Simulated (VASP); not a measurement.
# A VASP study of CdSe (Cadmoselite) (optB86b-vdW): structure first, properties next, part 7 of 7

What structure and properties does optB86b-vdW give CdSe (Cadmoselite), and how near are they to the measured ones? The start is a cell from a database of measured crystal structures.

VASP 6.6.1, plane waves and PAW; the level of theory is named at each step.

Still holding for the runs below: Spin-orbit coupling is off here; it would split degenerate levels, and it lifts a valence top of Se p states by about 0.1 eV.

So far, gap on the k-mesh (eV): step 2 (full relaxation (optB86b-vdW)) 0.487; step 6 (density of states (optB86b-vdW)) 0.489; step 8 (independent-particle dielectric function (optB86b-vdW)) 0.489; step 10 (a semilocal run for the hybrid's start, PBEsol) 0.467.

**12. Bands along the symmetry lines (TB-mBJ) (continued)**

Level of this step: TB-mBJ; plane waves and PAW (Cd, Se) (VASP).

OUTCAR, selected parts (step 12):

```text
   NELECT =      36.0000    total number of electrons

 E-fermi :   1.2522

 k-point     1 :       0.0000    0.0000    0.0000
  band No.  band energies     occupation
    ...
     14       0.3419      2.00000
     15       0.3419      2.00000
     16       0.9352      2.00000
     17       0.9830      2.00000
     18       0.9831      2.00000
     19       2.9386      0.00000
     20       4.3034      0.00000
     21       7.7088      0.00000
     22       7.7093      0.00000
     23       7.9157      0.00000
    ...

  Total      -59.5811266    -59.5811266    -59.7487511      0.0000000      0.0000000      0.0000000
  in kB     -826.2074891   -826.2074891   -828.5319268      0.0000000      0.0000000      0.0000000
  external PRESSURE =    -826.9823017 kB  Pullay stress =       0.0000000 kB

 POSITION                                       TOTAL-FORCE (eV/Angst)
 -----------------------------------------------------------------------------------
     -0.00000      2.50340      0.00680         0.000000      0.000000     -0.026662
      2.16800      1.25170      3.55485         0.000000      0.000000     -0.026662
     -0.00000      2.50340      2.66694        -0.000000      0.000000      0.026662
      2.16800      1.25170      6.21498         0.000000     -0.000000      0.026662
 -----------------------------------------------------------------------------------
    total drift:                                0.000001      0.000002     -0.054525

  FREE ENERGIE OF THE ION-ELECTRON SYSTEM (eV)
  ---------------------------------------------------
  free  energy   TOTEN  =       788.0297954696 eV

  energy  without entropy=      788.0297954696  energy(sigma->0) =      788.02979547

[... 9 parts as in an earlier step ...]

[... 8 further parts left out ...]
```

This functional is a potential without an energy, so its energies, forces and stress mean nothing and are not read.

This step gave:

```
SCF cycles                        : 68
bands                             : 32
irreducible k-points              : 14
Fermi energy                      : 1.252 eV
least gap on mesh and path        : 1.956 eV
least direct gap on mesh and path : 1.956 eV
```

The electronic bands at the labelled points (eV, zero at the valence-band top; v1 is the highest filled band, c1 the lowest empty one):

```csv
point,v4,v3,v2,v1,c1,c2,c3,c4
Γ,-0.64,-0.05,0.00,0.00,1.96,3.32,6.73,6.73
0.53 of the way,-1.84,-1.20,-0.48,-0.36,3.63,4.45,6.03,6.70
M,-2.26,-1.57,-1.10,-0.64,4.15,4.30,5.60,6.96
0.53 of the way,-2.28,-1.86,-1.24,-1.09,4.81,5.14,5.42,7.03
K,-2.58,-1.59,-1.59,-1.42,5.19,5.48,5.48,7.79
0.47 of the way,-2.14,-1.50,-0.65,-0.59,4.06,5.03,6.09,6.16
Γ,-0.64,-0.05,0.00,0.00,1.96,3.32,6.73,6.73
0.47 of the way,-0.56,-0.56,-0.09,-0.09,2.65,3.39,6.61,6.78
A,-0.33,-0.33,-0.33,-0.33,3.42,3.42,6.71,6.71
0.47 of the way,-1.12,-1.12,-0.72,-0.72,4.32,4.32,5.86,5.86
L,-1.16,-1.16,-1.14,-1.14,3.96,3.96,5.67,5.67
0.53 of the way,-1.71,-1.71,-1.01,-1.01,4.43,4.43,6.15,6.15
H,-2.05,-2.05,-0.97,-0.97,4.66,4.66,6.68,6.68
0.47 of the way,-1.22,-1.22,-1.04,-1.04,4.62,4.62,5.93,5.93
A,-0.33,-0.33,-0.33,-0.33,3.42,3.42,6.71,6.71
jump to L,-1.16,-1.16,-1.14,-1.14,3.96,3.96,5.67,5.67
0.47 of the way,-1.80,-1.43,-0.96,-0.81,3.79,4.33,5.95,5.95
M,-2.26,-1.57,-1.10,-0.64,4.15,4.30,5.60,6.96
jump to K,-2.58,-1.59,-1.59,-1.42,5.19,5.48,5.48,7.79
0.47 of the way,-2.45,-1.59,-1.30,-1.30,5.13,5.13,5.57,7.24
H,-2.05,-2.05,-0.97,-0.97,4.66,4.66,6.68,6.68
```

Of the projections kept (Cd, Se), the largest for each band there; the rest of the weight can lie on other orbitals:

```csv
point,v4,v3,v2,v1,c1,c2,c3,c4
Γ,Se 0.82,Se 0.83,Se 0.83,Se 0.83,Cd 0.57,Cd 0.66,Cd 0.72,Cd 0.72
M,Se 0.78,Se 0.83,Se 0.80,Se 0.83,Cd 0.54,Cd 0.67,Se 0.56,Se 0.60
K,Se 0.81,Se 0.80,Se 0.80,Se 0.79,Cd 0.61,Se 0.53,Se 0.53,Se 0.67
Γ,Se 0.82,Se 0.83,Se 0.83,Se 0.83,Cd 0.57,Cd 0.66,Cd 0.72,Cd 0.72
A,Se 0.83,Se 0.83,Se 0.83,Se 0.83,Cd 0.54,Cd 0.54,Se 0.57,Se 0.57
L,Se 0.81,Se 0.81,Se 0.82,Se 0.82,Cd 0.63,Cd 0.63,Cd 0.61,Cd 0.61
```

The gap moves by +1.47 eV against optB86b-vdW.

**13. Results**

```json
{
 "relaxed volume": "28.88 Å³/atom",
 "relaxed conventional cell a, b, c": "4.336, 4.336, 7.096 Å; angles 90.0, 90.0, 120.0°",
 "space group after relaxing, within 0.02 Å": "P6_3mc (No. 186)",
 "band gap": "0.487 eV, direct",
 "gap among the points of the DOS mesh alone, an upper bound": "0.489 eV",
 "highest zone-centre mode": "183 cm⁻¹",
 "strongest peak of ε2, mean over directions": "4.43 eV",
 "band gap (optB86b-vdW + SOC)": "0.366 eV, direct",
 "band gap (HSE06)": "1.57 eV, direct",
 "band gap (TB-mBJ)": "1.96 eV, direct"
}
```

**Reading.** With optB86b-vdW, CdSe (Cadmoselite) relaxes to 28.88 Å³/atom in space group P6_3mc (held by the symmetry of the run) and has a direct gap of 0.487 eV (1.57 eV with HSE06). Against the listed cell the volume lies +3.0 % (a +0.9 %, c +1.2 %). Vibrations at Γ (optB86b-vdW): The highest mode in this list at Γ, 182.8 cm⁻¹, is mostly motion of Se (84 % of the kinetic energy). Band structure (optB86b-vdW + SOC): The path shows a direct gap of 0.37 eV (valence top at Γ, conduction bottom at Γ). Band structure (HSE06): On this path the gap is direct, 1.57 eV, with the valence top at Γ and the conduction bottom at Γ. Bands along the symmetry lines (TB-mBJ): The path shows a direct gap of 1.96 eV (valence top at Γ, conduction bottom at Γ). The other levels ran on the cell relaxed with optB86b-vdW, and without spin-orbit coupling unless named. Semilocal functionals usually underestimate gaps. Modes at Γ alone can't show that the crystal is stable at other wave vectors, and the LO-TO splitting is not included. No search among competing phases was made, and a listed structure need not be the one stable at ambient conditions. All values are for a static lattice at zero temperature.

Calculation against experiment:

```
              quantity  measured     optB86b-vdW
lattice constant a (Å)    4.2996  4.336 (+0.8 %)
lattice constant c (Å)    7.0113  7.096 (+1.2 %)
```

Measured values from arxiv:1211.7126 (2012).

**Verdict.** The lattice constant a is off by +0.8 %: fair agreement. The lattice constant c is off by +1.2 %: fair agreement. The grades are ours: good and fair within 0.7 and 1.5 % for the lattice constant a and 0.8 and 2 % for the lattice constant c. Zero-point motion and thermal expansion are not in the computed lattice constants. As a rule both would widen the computed cell, so the excess over experiment is if anything larger than shown.

Wall times in the study that this comes from, which may hold more runs than are used here (VASP, CdSe, 4 atoms, cutoff 400 eV), all on 4 MPI ranks of AMD EPYC 7R13 (Zen 3), shared host:

| run | level | k-mesh | runs | wall time |
| --- | --- | --- | --- | --- |
| cell relaxation | optB86b-vdW | 6×6×3 | 2 | 57 s to 6.1 min each |
| SCF | optB86b-vdW | 6×6×3 | 1 | 35 s |
| SCF and bands | optB86b-vdW | 6×6×3 | 1 | 3.4 min |
| SCF and DOS | optB86b-vdW | 9×9×5 | 1 | 2 min |
| finite displacements | optB86b-vdW | 6×6×3 | 1 | 17 min |
| SCF and optical response | optB86b-vdW | 9×9×5 | 1 | 2.4 min |
| SCF and bands | optB86b-vdW, spin-orbit | 5×5×3 | 1 | 10 min |
| SCF | PBEsol | 4×4×2 | 1 | 13 s |
| SCF and bands | HSE06 | 4×4×2 | 1 | 23 min |
| SCF and bands | TB-mBJ | 6×6×3 | 1 | 4.4 min |

[Lines on the potential files, build, host, timing and source positions are cut from VASP's logs without a mark.]

[Logs are printed without paths, hosts, clocks, repeated set-up lines and the standing remarks that a program may print on its own settings, such as how far it seeks lower states.]

[Hosts, paths, dates, database ids (printed as entryN), source tags and the programs' standing remarks are cut or masked in the printed files.]

[A measured line is paired with the nearest computed mode of its activity, which favours agreement.]

[In band tables of VASP the shares of atoms and orbitals are scaled to a sum of 1 inside the atoms' spheres.]
